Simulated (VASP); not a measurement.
# HfZrS4 (P2/m) in VASP: further runs

Runs on HfZrS4. Level: PBE. Tasks: relaxation of cell and atoms, single point.

Program: VASP 6.6.1. These are calculated values, not measurements. Logs are shortened: lines on timing, memory, paths and dates and some standing lists are left out, and cuts for length are marked.

## (1) The cell of the first run

It takes space group P2/m (No. 10, monoclinic). Conventional cell: a = 6.355 Å, b = 3.669 Å, c = 6.765 Å, α = 90.00°, β = 90.00°, γ = 90.00°. Within 3.4 Å of Hf (site symmetry 2/m) lie 6 S at 2.57 Å. Zr (site symmetry 2/m) has 6 S at 2.57 Å within 3.4 Å. Within 3.4 Å of S (site symmetry m) lie 1 Zr at 2.57 Å and 2 Hf at 2.57 Å. Within 3.4 Å of S (site symmetry m) lie 1 Hf at 2.57 Å and 2 Zr at 2.57 Å.

## (2) Relaxation of cell and atoms, PBE

INCAR

```
SYSTEM = HfZrS4
  PREC = Accurate
  ENCUT = 500
  EDIFF = 1E-7
  ISMEAR = 0
  SIGMA = 0.02
  LREAL = .FALSE.
  LASPH = .TRUE.
  NELM = 120
  ALGO = Normal
  ISIF = 3
  LWAVE = .FALSE.
  LCHARG = .FALSE.
  GGA = PE
  IBRION = 2
  NSW = 80
  EDIFFG = -0.015
  GGA_COMPAT = .FALSE.
  NELMIN = 4
  KPAR = 4
```

KPOINTS

```
Automatic mesh
0
G
  4 6 6
  0 0 0
```

POSCAR

```
HfZrS4
1.0
    0.0000000000      0.0000000000      6.7648941687
   -3.6690718590      6.3550188764      0.0000000000
   -3.6690718591     -6.3550188764      0.0000000000
Hf Zr S
2 2 8
Direct
    0.0000000000      0.0000000000      0.5000000000
    0.0000000000      0.0000000000      0.0000000000
    0.0000000000      0.5000000000      0.5000000000
    0.0000000000      0.5000000000      0.0000000000
    0.7861361513      0.8333333333      0.1666666667
    0.7861361513      0.3333333333      0.1666666667
    0.7861361513      0.8333333333      0.6666666667
    0.7861361513      0.3333333333      0.6666666667
    0.2138638487      0.1666666667      0.3333333333
    0.2138638487      0.6666666667      0.3333333333
    0.2138638487      0.1666666667      0.8333333333
    0.2138638487      0.6666666667      0.8333333333
```

Potentials or basis: VASP PAW PBE potentials, release 64 (Hf_pv, Zr_sv, S).

The run is started by

```console
$ cat potpaw_PBE.64/Hf_pv/POTCAR potpaw_PBE.64/Zr_sv/POTCAR potpaw_PBE.64/S/POTCAR > POTCAR
$ mpirun -np 4 vasp_std > vasp.out
```

OUTCAR:

```text
SYSTEM = HfZrS4
   PREC = Accurate
   ENCUT = 500
   EDIFF = 1E-7
   ISMEAR = 0
   LREAL = .FALSE.
   LASPH = .TRUE.
   NELM = 120
   ISIF = 3
   GGA = PE
   IBRION = 2
   NSW = 80
   EDIFFG = -0.015
   NELMIN = 4

 ion  position               nearest neighbor table
   1  0.000  0.000  0.500-   8 2.57  10 2.57   5 2.57  11 2.57   7 2.57   9 2.57   3 3.67   3 3.67
                             2 3.67   2 3.67   4 3.67   4 3.67
   2  0.000  0.000  0.000-   6 2.57  12 2.57   9 2.57   7 2.57  11 2.57   5 2.57   4 3.67   4 3.67
                             1 3.67   1 3.67   3 3.67   3 3.67
   3  0.000  0.500  0.500-   7 2.57   9 2.57   6 2.57  12 2.57  10 2.57   8 2.57   1 3.67   1 3.67
                             4 3.67   4 3.67   2 3.67   2 3.67
   4  0.000  0.500  0.000-   5 2.57  11 2.57  10 2.57   8 2.57   6 2.57  12 2.57   2 3.67   2 3.67
                             3 3.67   3 3.67   1 3.67   1 3.67
   5  0.786  0.833  0.167-   4 2.57   1 2.57   2 2.57
   6  0.786  0.333  0.167-   2 2.57   3 2.57   4 2.57
   7  0.786  0.833  0.667-   3 2.57   2 2.57   1 2.57
   8  0.786  0.333  0.667-   1 2.57   4 2.57   3 2.57
   9  0.214  0.167  0.333-   3 2.57   2 2.57   1 2.57
  10  0.214  0.667  0.333-   1 2.57   4 2.57   3 2.57
  11  0.214  0.167  0.833-   4 2.57   1 2.57   2 2.57
  12  0.214  0.667  0.833-   2 2.57   3 2.57   4 2.57

  LATTYP: Found a hexagonal cell.
 ALAT       =     7.3381437180
 C/A-ratio  =     0.9218808501

  Lattice vectors:

 A1 = (  -3.6690718590,   6.3550188764,   0.0000000000)
 A2 = (  -3.6690718591,  -6.3550188764,   0.0000000000)
 A3 = (   0.0000000000,   0.0000000000,   6.7648941687)

Analysis of symmetry for initial positions (statically):
=====================================================================
 Subroutine PRICEL returns following result:

  LATTYP: Found a simple orthorhombic cell.
 ALAT       =     3.6690718590
 B/A-ratio  =     1.7320508076
 C/A-ratio  =     1.8437617001

  Lattice vectors:

 A1 = (   1.8345359296,   3.1775094382,   0.0000000000)
 A2 = (  -5.5036077886,   3.1775094382,   0.0000000000)
 A3 = (   0.0000000000,   0.0000000000,   6.7648941687)

   2 primitive cells build up your supercell.

 Routine SETGRP: Setting up the symmetry group for a
 hexagonal supercell.

 Subroutine GETGRP returns: Found  4 space group operations
 (whereof  4 operations were pure point group operations)
 out of a pool of 24 trial point group operations.

The static configuration has the point symmetry C_2h.

Analysis of symmetry for dynamics (positions and initial velocities):
=====================================================================
 Subroutine PRICEL returns following result:

  LATTYP: Found a simple orthorhombic cell.
 ALAT       =     3.6690718590
 B/A-ratio  =     1.7320508076
 C/A-ratio  =     1.8437617001

  Lattice vectors:

 A1 = (   1.8345359296,   3.1775094382,   0.0000000000)
 A2 = (  -5.5036077886,   3.1775094382,   0.0000000000)
 A3 = (   0.0000000000,   0.0000000000,   6.7648941687)

   2 primitive cells build up your supercell.

 Routine SETGRP: Setting up the symmetry group for a
 hexagonal supercell.

 Subroutine GETGRP returns: Found  4 space group operations
 (whereof  4 operations were pure point group operations)
 out of a pool of 24 trial point group operations.

The dynamic configuration has the point symmetry C_2h.

 Subroutine INISYM returns: Found  4 space group operations
 (whereof  4 operations are pure point group operations),
 and found     2 'primitive' translations

----------------------------------------------------------------------------------------

                                     Primitive cell

  volume of cell :     157.7372

  direct lattice vectors                    reciprocal lattice vectors
     1.834535930  3.177509438  0.000000000     0.136274246  0.236033917  0.000000000
    -5.503607789  3.177509438  0.000000000    -0.136274246  0.078677972  0.000000000
     0.000000000  0.000000000  6.764894169     0.000000000  0.000000000  0.147821973

  length of vectors
     3.669071859  6.355018876  6.764894169     0.272548491  0.157355945  0.147821973

  position of ions in fractional coordinates (direct lattice)
     0.000000000  1.000000000  0.000000000
     0.500000000  0.500000000  0.000000000
     0.500000000  0.833333333  0.786136151
     1.000000000  0.333333333  0.786136151
     0.500000000  0.166666667  0.213863849
     0.000000000  0.666666667  0.213863849

  ion indices of the primitive-cell ions
   primitive index   ion index
                 1           1
                 2           3
                 3           7
                 4           8
                 5           9
                 6          10

----------------------------------------------------------------------------------------

 KPOINTS: Automatic mesh

Automatic generation of k-mesh.
 Grid dimensions read from file:
 generate k-points for:    4    6    6

 Generating k-lattice:

  Cartesian coordinates                     Fractional coordinates (reciprocal lattice)
     0.000000000  0.000000000  0.036955493     0.250000000  0.000000000  0.000000000
    -0.022712374  0.013112995  0.000000000     0.000000000  0.166666667  0.000000000
    -0.022712374 -0.013112995  0.000000000     0.000000000  0.000000000  0.166666667

  Length of vectors
     0.036955493  0.026225991  0.026225991

  Shift w.r.t. Gamma in fractional coordinates (k-lattice)
     0.000000000  0.000000000  0.000000000

 Subroutine IBZKPT returns following result:
 ===========================================

 Found     47 irreducible k-points:

 Following reciprocal coordinates:
            Coordinates               Weight
  0.000000  0.000000  0.000000      1.000000
  0.250000  0.000000  0.000000      2.000000
  0.500000  0.000000  0.000000      1.000000
  0.000000  0.166667  0.000000      2.000000
  0.000000 -0.000000  0.166667      4.000000
  0.250000  0.166667  0.000000      2.000000
[... 16 lines left out ...]
  0.250000 -0.000000  0.500000      4.000000
  0.500000  0.500000  0.000000      1.000000
 [... further k-points ...]
   k-points           NKPTS =     47   k-points in BZ     NKDIM =     47   number of bands    NBANDS=     55
   number of dos      NEDOS =    301   number of ions     NIONS =     12
   total plane-waves  NPLWV = 145800
   dimension x,y,z NGX =    50 NGY =   54 NGZ =   54
   dimension x,y,z NGXF=   100 NGYF=  108 NGZF=  108
   ions per type =               2   2   8
   NGX,Y,Z   is equivalent  to a cutoff of  12.29, 12.23, 12.23 a.u.
   NGXF,Y,Z  is equivalent  to a cutoff of  24.57, 24.47, 24.47 a.u.
 SYSTEM =  HfZrS4
   PREC   = accura    normal or accurate (medium, high low for compatibility)
   ISTART =      0    job   : 0-new  1-cont  2-samecut
   ICHARG =      2    charge: 1-file 2-atom 10-const
   ISPIN  =      1    spin polarized calculation?
   LNONCOLLINEAR =      F non collinear calculations
   LSORBIT =      F    spin-orbit coupling
   LASPH  =      T    aspherical Exc in radial PAW
   ENCUT  =  500.0 eV  36.75 Ry    6.06 a.u.  12.33 13.38 13.38*2*pi/ulx,y,z
   NELM   =    120;   NELMIN=  4; NELMDL= -5     # of ELM steps
   EDIFF  = 0.1E-06   stopping-criterion for ELM
   LREAL  =      F    real-space projection
   EDIFFG = -.1E-01   stopping-criterion for IOM
   NSW    =     80    number of steps for IOM
   IBRION =      2    ionic relax: 0-MD 1-quasi-New 2-CG
   NFREE  =      1    steps in history (QN), initial steepest desc. (CG)
   ISIF   =      3    stress and relaxation
   ISYM   =      2    0-nonsym 1-usesym 2-fastsym
   POTIM  = 0.5000    time-step for ionic-motion
   TEBEG  =    0.0;   TEEND  =   0.0 temperature during run
   PSTRESS=    0.0 pullay stress
   NELECT =      92.0000    total number of electrons
   NUPDOWN=      -1.0000    fix difference up-down
   EMIN   =  10.00;   EMAX   =-10.00  energy-range for DOS
   EFERMI =   0.00;   METHOD = LEGACY
   ISMEAR =     0;   SIGMA  =   0.02  broadening in eV -4-tet -1-fermi 0-gaus
   EFERMI_NEDOS =   21; number of points for ismear=-14 and -15
   IALGO  =     38    algorithm
   IMIX   =      4    mixing-type and parameters
     AMIX     =   0.40;   BMIX     =  1.00
     AMIX_MAG =   1.60;   BMIX_MAG =  1.00
  volume/ion in A,a.u.               =      26.29       177.41
  Fermi-wavevector in a.u.,A,eV,Ry     =   1.085632  2.051548 16.035792  1.178597
  Thomas-Fermi vector in A             =   2.221750
   LORBIT       =      0    0 simple, 1 ext, 2 COOP (PROOUT), +10 PAW based schemes
   GGA     = PE    functional components
   LHFCALC =     F    Hartree Fock is set to
   AEXX    =    0.0000 exact exchange contribution
   IVDW    =     0    specifies the selected vdW correction
   LEPSILON=     F    determine dielectric tensor
   LRPA    =     F    only Hartree local field effects (RPA)
 conjugate gradient relaxation of ions
 non-spin polarized calculation
 Gauss-broadening in eV      SIGMA  =   0.02
  energy-cutoff  :      500.00
  volume of cell :      315.47
 maximum number of plane-waves:      8059
 NGX is ok and might be reduce to    50
   NGX = 25   NGY = 27   NGZ = 27

--------------------------------------- Ionic step        1  -------------------------------------------

 number of electron      92.0000002 magnetization

 Free energy of the ion-electron system (eV)
  ---------------------------------------------------
  ext. energy  EPLUGINS =         0.00000000
  ---------------------------------------------------
  free energy    TOTEN  =       -88.72654579 eV

  energy without entropy =      -88.72654579  energy(sigma->0) =      -88.72654579

------------------------ aborting loop because EDIFF is reached ----------------------------------------

  FORCE on cell =-STRESS in cart. coord.  units (eV):
  Direction    XX          YY          ZZ          XY          YZ          ZX
  --------------------------------------------------------------------------------------
  -------------------------------------------------------------------------------------
  Total       -0.6020941     -0.5993156     -0.3323605      0.0024063     -0.0063518      0.0110015
  in kB       -3.0578128     -3.0437018     -1.6879359      0.0122205     -0.0322583      0.0558725
  external PRESSURE =      -2.5964835 kB  Pullay stress =       0.0000000 kB
[... 169 lines left out ...]
  energy  without entropy=      -88.7405216281  energy(sigma->0) =      -88.74052163

--------------------------------------- Ionic step        5  -------------------------------------------

 number of electron      92.0000007 magnetization

 Free energy of the ion-electron system (eV)
  ---------------------------------------------------
  ext. energy  EPLUGINS =         0.00000000
  ---------------------------------------------------
  free energy    TOTEN  =       -88.74167324 eV

  energy without entropy =      -88.74167324  energy(sigma->0) =      -88.74167324

 E-fermi :   2.6403     XC(G=0):  -8.6814

 val. band max:        2.3963005725   @ k =   0.0000   0.0000   0.0000
 cond. band min:       3.5262051324   @ k =   0.5000   0.0000   0.0000
 fundamental gap:      1.1299045599
 Fermi energy:         2.6403461162

 k-point     1 :       0.0000    0.0000    0.0000
  band No.  band energies     occupation
      1     -46.5295      2.00000
      2     -46.5199      2.00000
      3     -28.2692      2.00000
      4     -28.2255      2.00000
      5     -28.2131      2.00000
      6     -28.2045      2.00000
[... 1381 lines left out ...]
     54       5.7102      0.00000
     55       5.7554      0.00000

 [... further k-points ...]

------------------------ aborting loop because EDIFF is reached ----------------------------------------

  FORCE on cell =-STRESS in cart. coord.  units (eV):
  Direction    XX          YY          ZZ          XY          YZ          ZX
  --------------------------------------------------------------------------------------
  -------------------------------------------------------------------------------------
  Total        0.0204062      0.0032600     -0.0393097     -0.0148490      0.0068290     -0.0118283
  in kB        0.1039715      0.0166102     -0.2002866     -0.0756571      0.0347943     -0.0602664
  external PRESSURE =      -0.0265683 kB  Pullay stress =       0.0000000 kB
[... 27 lines left out ...]
  FREE ENERGIE OF THE ION-ELECTRON SYSTEM (eV)
  ---------------------------------------------------
  free  energy   TOTEN  =       -88.7416732356 eV

  energy  without entropy=      -88.7416732356  energy(sigma->0) =      -88.74167324

 reached required accuracy - stopping structural energy minimisation
```

It took 9.7 min on 4 MPI ranks of Intel Xeon 6975P-C (Granite Rapids), shared host; peak memory 0.84 GiB.

Results:

```yaml
Free_energy: -88.7417 eV
Relaxed_volume: 26.20 Å³/atom
Relaxed_cell: a = 6.764 Å, b = 7.327 Å, c = 7.326 Å, α = 120.00°, β = 90.00°, γ = 90.00°
Space_group_after_relaxing_to_0.1_Å: P2/m (No. 10)
Energy_gained_by_relaxing: 1.3 meV/atom
Ionic_steps: 5
Pressure_after_relaxing: 0.0 GPa
Largest_force_after_relaxing: 0.009 eV/Å
Band_gap_on_the_k_mesh: 1.13 eV
```

Forces in eV/Å, atoms in the order of the input:
```
Hf   0.000  0.000  0.000
Hf   0.000  0.000  0.000
Zr   0.000  0.000  0.000
Zr   0.000  0.000  0.000
S    0.000  0.000 -0.009
S    0.003 -0.001  0.005
S    0.000  0.000 -0.009
S    0.003 -0.001  0.005
S    0.000  0.000  0.009
S   -0.003  0.001 -0.005
S    0.000  0.000  0.009
S   -0.003  0.001 -0.005
```

Step by step:
| step | energy change (eV) | largest force (eV/Å) | pressure (GPa) | volume (Å³) |
| --- | --- | --- | --- | --- |
| 1 | 0.0000 | 0.2119 | -0.26 | 315.47 |
| 2 | -0.0113 | 0.1127 | 0.31 | 313.53 |
| 3 | -0.0115 | 0.1053 | 0.40 | 313.23 |
| 4 | -0.0140 | 0.0625 | -0.23 | 315.15 |
| 5 | -0.0151 | 0.0091 | 0.00 | 314.45 |

Final structure:
```
CELL_PARAMETERS angstrom
0.00009 -0.00005 6.76446
-3.66333 6.34495 -0.00010
-3.66322 -6.34488 0.00000
ATOMIC_POSITIONS crystal
Hf 0.00000 0.00000 0.50000
Hf 0.00000 0.00000 0.00000
Zr 0.00000 0.50000 0.50000
Zr 0.00000 0.50000 0.00000
S 0.78656 0.83600 0.16800
S 0.78557 0.33067 0.16534
S 0.78656 0.83600 0.66800
S 0.78557 0.33067 0.66534
S 0.21344 0.16400 0.33200
S 0.21443 0.66933 0.33466
S 0.21344 0.16400 0.83200
S 0.21443 0.66933 0.83466
```

Caveat: spin-orbit coupling is left out, which moves the levels of the heavy elements; this functional lacks dispersion, which binds layers or chains, so the pressure and a relaxed spacing across them are unreliable.

## (3) Single point, PBE

INCAR

```
PREC = Accurate
ENCUT = 500
EDIFF = 1E-6
ISMEAR = 0
SIGMA = 0.02
LREAL = F
LASPH = T
NELM = 120
ALGO = Normal
ISIF = 2
LWAVE = F
LCHARG = T
GGA = PE
LELF = T
LVHAR = T
NBANDS = 58
GGA_COMPAT = F
```

KPOINTS

```
Automatic mesh
0
Gamma
  4 6 6
```

POSCAR

```
HfZrS4
1.0
    0.0002502667     -0.0001444916      6.7716338990
   -3.6695050397      6.3543917395     -0.0002714740
   -3.6683121522     -6.3537030255      0.0000000000
Hf Zr S
2 2 8
Direct
    0.0000000000      0.0000000000      0.5000000000
    0.0000000000      0.0000000000      0.0000000000
    0.0000000000      0.5000000000      0.5000000000
    0.0000000000      0.5000000000      0.0000000000
    0.7865286428      0.8355354901      0.1677677450
    0.7859953516      0.3310470816      0.1655235408
    0.7865286428      0.8355354901      0.6677677450
    0.7859953516      0.3310470816      0.6655235408
    0.2134713572      0.1644645099      0.3322322550
    0.2140046484      0.6689529184      0.3344764592
    0.2134713572      0.1644645099      0.8322322550
    0.2140046484      0.6689529184      0.8344764592
```

Potentials or basis: VASP PAW PBE potentials, release 64 (Hf_pv, Zr_sv, S).

The run is started by

```console
$ cat potpaw_PBE.64/Hf_pv/POTCAR potpaw_PBE.64/Zr_sv/POTCAR potpaw_PBE.64/S/POTCAR > POTCAR
$ mpirun -np 1 vasp_std > vasp.out
```

Wall time 11 min (1 thread of Intel Xeon Platinum 8559C (Emerald Rapids), shared host); peak memory 0.81 GiB.

It converged, with:

| Quantity | Value |
| --- | --- |
| Free energy | -88.7404 eV |
| Pressure | -0.3 GPa |
| Largest force | 0.052 eV/Å |
| Band gap on the k mesh | 1.15 eV |

Forces in eV/Å, atoms in the order of the input:
```
Hf   0.000  0.000  0.000
Hf   0.000  0.000  0.000
Zr   0.000  0.000  0.000
Zr   0.000  0.000  0.000
S   -0.030  0.017  0.039
S    0.030 -0.018  0.020
S   -0.030  0.017  0.039
S    0.030 -0.018  0.020
S    0.030 -0.017 -0.039
S   -0.030  0.018 -0.020
S    0.030 -0.017 -0.039
S   -0.030  0.018 -0.020
```

Stress tensor (GPa, compression positive):
```
-0.30  0.00  0.00
 0.00 -0.30  0.00
 0.00  0.00 -0.20
```

Levels at points of the mesh, in eV from the valence-band top:
| k point | band 43 | band 44 | band 45 | band 46 | band 47 | band 48 | band 49 | band 50 |
| --- | --- | --- | --- | --- | --- | --- | --- | --- |
| (0.00, 0.00, 0.00) | -0.98 | -0.42 | 0.00 | 0.00 | 1.24 | 1.26 | 1.33 | 1.86 |
| (0.50, 0.00, 0.00) | -0.97 | -0.92 | -0.02 | -0.02 | 1.15 | 1.16 | 1.21 | 1.85 |
| (0.00, 0.50, 0.00) | -0.89 | -0.84 | -0.37 | -0.35 | 1.51 | 1.79 | 2.22 | 2.66 |
| (0.50, 0.50, 0.00) | -0.88 | -0.84 | -0.59 | -0.55 | 1.45 | 1.73 | 2.24 | 2.63 |
| (0.00, 0.00, 0.50) | -0.86 | -0.86 | -0.36 | -0.36 | 1.62 | 1.62 | 2.39 | 2.39 |
| (0.50, 0.00, 0.50) | -0.86 | -0.86 | -0.57 | -0.57 | 1.57 | 1.57 | 2.42 | 2.42 |

Caveat: spin-orbit coupling is left out, which moves the levels of the heavy elements; this functional lacks dispersion, which binds layers or chains, so the pressure and a relaxed spacing across them are unreliable. A k mesh can miss the band edges.
